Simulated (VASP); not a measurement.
# SeO2 (Pbam) in VASP: electric field gradients with r2SCAN

Aim: the electric field gradients of SeO2 with r2SCAN.

Everything below comes from runs of VASP 6.6.1. Logs are shortened: lines on timing, memory, paths and dates and some standing lists are left out, and cuts for length are marked.

## 1. The cell of the first run

Symmetry: Pbam, No. 55, orthorhombic system. Conventional cell: a = 8.676 Å, b = 8.773 Å, c = 5.208 Å, α = 90.00°, β = 90.00°, γ = 90.00°. Within 2.2 Å of Se (site symmetry m) lie 3 O at 1.64 to 1.85 Å. Within 2.2 Å of Se (site symmetry m) lie 3 O at 1.65 to 1.84 Å. O (site symmetry m) has 1 Se at 1.65 Å within 2.2 Å. Within 2.2 Å of O (site symmetry m) lie 1 Se at 1.64 Å. O (site symmetry 1) has 2 Se at 1.84 to 1.85 Å within 2.4 Å.

## 2. Electric field gradients, r2SCAN

Input file POSCAR:

```
SeO2
1.0
    8.6762920000      0.0000000000      0.0000000000
    0.0000000000      8.7726490000      0.0000000000
    0.0000000000      0.0000000000      5.2077900000
Se O
8 16
Direct
    0.7812360000      0.8643610000      0.0000000000
    0.7187640000      0.3643610000      0.0000000000
    0.8773170000      0.2133240000      0.5000000000
    0.6226830000      0.7133240000      0.5000000000
    0.1226830000      0.7866760000      0.5000000000
    0.2812360000      0.6356390000      0.0000000000
    0.2187640000      0.1356390000      0.0000000000
    0.3773170000      0.2866760000      0.5000000000
    0.0651460000      0.1828570000      0.5000000000
    0.6791330000      0.5476750000      0.0000000000
    0.8698510000      0.3605330000      0.2497640000
    0.8698510000      0.3605330000      0.7502360000
    0.4348540000      0.6828570000      0.5000000000
    0.3698510000      0.1394670000      0.7502360000
    0.3698510000      0.1394670000      0.2497640000
    0.3208670000      0.4523250000      0.0000000000
    0.5651460000      0.3171430000      0.5000000000
    0.9348540000      0.8171430000      0.5000000000
    0.1301490000      0.6394670000      0.7502360000
    0.6301490000      0.8605330000      0.2497640000
    0.1791330000      0.9523250000      0.0000000000
    0.1301490000      0.6394670000      0.2497640000
    0.6301490000      0.8605330000      0.7502360000
    0.8208670000      0.0476750000      0.0000000000
```

Input file INCAR.step1:

```
SYSTEM = SeO2
ALGO = Normal
EDIFF = 1E-4
ENCUT = 520
GGA = PE
ISMEAR = -1
LASPH = .TRUE.
LCHARG = .FALSE.
LREAL = Auto
LUSENCCL = .FALSE.
LWAVE = .TRUE.
NBANDS = 90
NELM = 100
PREC = Accurate
SIGMA = 0.02
```

Input file INCAR.step2:

```
SYSTEM = SeO2
ALGO = Normal
EDIFF = 1E-8
ENCUT = 520
ISIF = 2
ISMEAR = -1
ISTART = 1
LASPH = .TRUE.
LCHARG = .FALSE.
LEFG = .TRUE.
LMIXTAU = .TRUE.
LREAL = Auto
LUSENCCL = .FALSE.
LWAVE = .FALSE.
METAGGA = R2SCAN
NBANDS = 90
NELM = 100
PREC = Accurate
SIGMA = 0.02
```

Input file KPOINTS:

```
k-points
0
G
  3 3 4
  0 0 0
```

Potentials or basis: VASP PAW PBE potentials, release 64 (Se, O).

The run is started by

```
cat potpaw_PBE.64/Se/POTCAR potpaw_PBE.64/O/POTCAR > POTCAR
cp INCAR.step1 INCAR
mpirun -np 1 vasp_std > vasp.out
cp INCAR.step2 INCAR
mpirun -np 1 vasp_std > vasp.out
```

OUTCAR:

```text
SYSTEM = SeO2
   EDIFF = 1E-8
   ENCUT = 520
   ISIF = 2
   ISMEAR = -1
   ISTART = 1
   LASPH = .TRUE.
   LREAL = Auto
   METAGGA = R2SCAN
   NELM = 100
   PREC = Accurate

 ion  position               nearest neighbor table
   1  0.781  0.864  0.000-  24 1.64  23 1.85  20 1.85
   2  0.719  0.364  0.000-  10 1.64  11 1.85  12 1.85
   3  0.877  0.213  0.500-   9 1.65  11 1.84  12 1.84
   4  0.623  0.713  0.500-  13 1.65  20 1.84  23 1.84
   5  0.123  0.787  0.500-  18 1.65  19 1.84  22 1.84
   6  0.281  0.636  0.000-  16 1.64  19 1.85  22 1.85
   7  0.219  0.136  0.000-  21 1.64  15 1.85  14 1.85
   8  0.377  0.287  0.500-  17 1.65  15 1.84  14 1.84
   9  0.065  0.183  0.500-   3 1.65
  10  0.679  0.548  0.000-   2 1.64
  11  0.870  0.361  0.250-   3 1.84   2 1.85
  12  0.870  0.361  0.750-   3 1.84   2 1.85
  13  0.435  0.683  0.500-   4 1.65
  14  0.370  0.139  0.750-   8 1.84   7 1.85
  15  0.370  0.139  0.250-   8 1.84   7 1.85
  16  0.321  0.452  0.000-   6 1.64
  17  0.565  0.317  0.500-   8 1.65
  18  0.935  0.817  0.500-   5 1.65
  19  0.130  0.639  0.750-   5 1.84   6 1.85
  20  0.630  0.861  0.250-   4 1.84   1 1.85
  21  0.179  0.952  0.000-   7 1.64
  22  0.130  0.639  0.250-   5 1.84   6 1.85
  23  0.630  0.861  0.750-   4 1.84   1 1.85
  24  0.821  0.048  0.000-   1 1.64

  LATTYP: Found a simple orthorhombic cell.
 ALAT       =     5.2077900000
 B/A-ratio  =     1.6660218634
 C/A-ratio  =     1.6845243376

  Lattice vectors:

 A1 = (   0.0000000000,   0.0000000000,   5.2077900000)
 A2 = (   8.6762920000,   0.0000000000,   0.0000000000)
 A3 = (   0.0000000000,   8.7726490000,   0.0000000000)

Analysis of symmetry for initial positions (statically):
=====================================================================
 Subroutine PRICEL returns:
 Original cell was already a primitive cell.

 Routine SETGRP: Setting up the symmetry group for a
 simple orthorhombic supercell.

 Subroutine GETGRP returns: Found  8 space group operations
 (whereof  4 operations were pure point group operations)
 out of a pool of  8 trial point group operations.

The static configuration has the point symmetry C_2h.
[... 1245 lines left out ...]

------------------------ aborting loop because EDIFF is reached ----------------------------------------

  FORCE on cell =-STRESS in cart. coord.  units (eV):
  Direction    XX          YY          ZZ          XY          YZ          ZX
  --------------------------------------------------------------------------------------
  -------------------------------------------------------------------------------------
  Total      -11.8934740    -12.7163589    -12.1223605      0.0000000      0.0000000      0.0000000
  in kB      -48.0729679    -51.3990371    -48.9981180      0.0000000      0.0000000      0.0000000
  external PRESSURE =     -49.4900410 kB  Pullay stress =       0.0000000 kB

 VOLUME and BASIS-vectors are now :
 -----------------------------------------------------------------------------
  energy-cutoff  :      520.00
  volume of cell :      396.39
      direct lattice vectors                 reciprocal lattice vectors
     8.676292000  0.000000000  0.000000000     0.115256610  0.000000000  0.000000000
     0.000000000  8.772649000  0.000000000     0.000000000  0.113990654  0.000000000
     0.000000000  0.000000000  5.207790000     0.000000000  0.000000000  0.192020032

 POSITION                                       TOTAL-FORCE (eV/Angst)
 -----------------------------------------------------------------------------------
      6.77823      7.58274      0.00000        -0.450496      0.513285      0.000000
      6.23621      3.19641      0.00000         0.450496      0.513285      0.000000
      7.61186      1.87142      2.60390         0.530880      0.545841      0.000000
      5.40258      6.25774      2.60390        -0.530880      0.545841      0.000000
      1.06443      6.90123      2.60390        -0.530880     -0.545841      0.000000
      2.44009      5.57624      0.00000        -0.450496     -0.513285      0.000000
[... 16 lines left out ...]
      5.46736      7.54915      3.90707         0.323361     -0.319660      0.056045
      7.12208      0.41824      0.00000        -0.234808     -0.615298     -0.000000
 -----------------------------------------------------------------------------------
    total drift:                                0.000000     -0.000000      0.000000

  FREE ENERGIE OF THE ION-ELECTRON SYSTEM (eV)
  ---------------------------------------------------
  free  energy   TOTEN  =      -226.7132122900 eV

  energy  without entropy=     -226.7132122900  energy(sigma->0) =     -226.71321229

 Electric field gradients (V/A^2)
---------------------------------------------------------------------
 ion       V_xx      V_yy      V_zz      V_xy      V_xz      V_yz
---------------------------------------------------------------------
   1      54.679  -285.585   230.907   197.207     0.000    -0.000
   2      54.679  -285.585   230.907  -197.207     0.000     0.000
   3    -254.267    27.597   226.669  -215.342     0.000     0.000
   4    -254.267    27.597   226.669   215.342     0.000    -0.000
   5    -254.267    27.597   226.669  -215.342    -0.000    -0.000
   6      54.679  -285.585   230.907  -197.207    -0.000     0.000
[... 16 lines left out ...]
  23     -24.956   -23.017    47.973   -19.126   101.675   100.977
  24     -70.707   123.886   -53.179    61.205    -0.000     0.000
---------------------------------------------------------------------

 Electric field gradients after diagonalization (V/A^2)
 (convention: |V_zz| > |V_xx| > |V_yy|)
----------------------------------------------------------------------
 ion       V_xx      V_yy      V_zz     asymmetry (V_yy - V_xx)/ V_zz
----------------------------------------------------------------------
   1     230.907   144.999  -375.906       0.229
   2     230.907   144.999  -375.906       0.229
   3     226.669   144.025  -370.694       0.223
   4     226.669   144.025  -370.694       0.223
   5     226.669   144.025  -370.694       0.223
   6     230.907   144.999  -375.906       0.229
[... 16 lines left out ...]
  23    -147.938    -4.852   152.790       0.936
  24     -88.357   -53.179   141.536       0.249
----------------------------------------------------------------------

           NMR quadrupolar parameters

 Cq : quadrupolar parameter    Cq=e*Q*V_zz/h
 eta: asymmetry parameters     (V_yy - V_xx)/ V_zz
 Q  : nuclear electric quadrupole moment in mb (millibarn)
----------------------------------------------------------------------
 ion       Cq(MHz)       eta       Q (mb)
----------------------------------------------------------------------
   1      -0.909       0.229       1.000
   2      -0.909       0.229       1.000
   3      -0.896       0.223       1.000
   4      -0.896       0.223       1.000
   5      -0.896       0.223       1.000
   6      -0.909       0.229       1.000
[... 16 lines left out ...]
  23       0.369       0.936       1.000
  24       0.342       0.249       1.000
----------------------------------------------------------------------
```

OUTCAR.step1:

```text
SYSTEM = SeO2
   EDIFF = 1E-4
   ENCUT = 520
   GGA = PE
   ISMEAR = -1
   LASPH = .TRUE.
   LREAL = Auto
   NELM = 100
[... 1324 lines left out ...]
      2.44009      5.57624      0.00000        -0.022876      0.139470      0.000000
[... 16 lines left out ...]
      5.46736      7.54915      3.90707         0.016281     -0.006105      0.063702
      7.12208      0.41824      0.00000        -0.073595      0.106010     -0.000000
 -----------------------------------------------------------------------------------
    total drift:                                0.000000     -0.000000      0.000000

  FREE ENERGIE OF THE ION-ELECTRON SYSTEM (eV)
  ---------------------------------------------------
  free  energy   TOTEN  =      -123.8694300499 eV

  energy  without entropy=     -123.8694300499  energy(sigma->0) =     -123.86943005
```

It took 6.5 min on 1 × NVIDIA H100 80GB with 1 thread of AMD EPYC 7R13 (Zen 3), shared host; peak memory 1.6 GiB.

Results:

```
Free energy                             : -226.7132 eV
Pressure                                : -4.9 GPa
Largest force                           : 0.761 eV/Å
Band gap on the k mesh                  : 3.68 eV (least direct gap 4.02 eV)
Largest electric field gradient by atom : Se -375.9, -370.7 (each value once); O +141.7, +141.5, +152.8 (each value once) V/Å²
```

Forces in eV/Å, atoms in the order of the input:
```
Se  -0.450  0.513  0.000
Se   0.450  0.513  0.000
Se   0.531  0.546  0.000
Se  -0.531  0.546  0.000
Se  -0.531 -0.546  0.000
Se  -0.450 -0.513  0.000
Se   0.450 -0.513  0.000
Se   0.531 -0.546  0.000
O   -0.758  0.069  0.000
O    0.235 -0.615  0.000
O   -0.323 -0.320 -0.056
O   -0.323 -0.320  0.056
O    0.758  0.069  0.000
O   -0.323  0.320  0.056
O   -0.323  0.320 -0.056
O   -0.235  0.615  0.000
O   -0.758 -0.069  0.000
O    0.758 -0.069  0.000
O    0.323  0.320  0.056
O    0.323 -0.320 -0.056
O    0.235  0.615  0.000
O    0.323  0.320 -0.056
O    0.323 -0.320  0.056
O   -0.235 -0.615  0.000
```

Stress tensor (GPa, compression positive):
```
-4.81  0.00  0.00
 0.00 -5.14  0.00
 0.00  0.00 -4.90
```

Electric field gradients, principal values (V/Å²):
```csv
atom,least,middle,greatest (by size)
1 Se,144.999,230.907,-375.906
2 Se,144.999,230.907,-375.906
3 Se,144.025,226.669,-370.694
4 Se,144.025,226.669,-370.694
5 Se,144.025,226.669,-370.694
6 Se,144.999,230.907,-375.906
7 Se,144.999,230.907,-375.906
8 Se,144.025,226.669,-370.694
9 O,-53.002,-88.681,141.683
10 O,-53.179,-88.357,141.536
11 O,-4.852,-147.938,152.790
12 O,-4.852,-147.938,152.790
13 O,-53.002,-88.681,141.683
14 O,-4.852,-147.938,152.790
15 O,-4.852,-147.938,152.790
16 O,-53.179,-88.357,141.536
17 O,-53.002,-88.681,141.683
18 O,-53.002,-88.681,141.683
19 O,-4.852,-147.938,152.790
20 O,-4.852,-147.938,152.790
21 O,-53.179,-88.357,141.536
22 O,-4.852,-147.938,152.790
23 O,-4.852,-147.938,152.790
24 O,-53.179,-88.357,141.536
```

Caveat: the cell stands under tension; without QUAD_EFG the Cq values of the log hold for a quadrupole moment of 1 mb, not for the nuclei; the PAW data sets were made with another functional, which shifts forces and pressure a little.
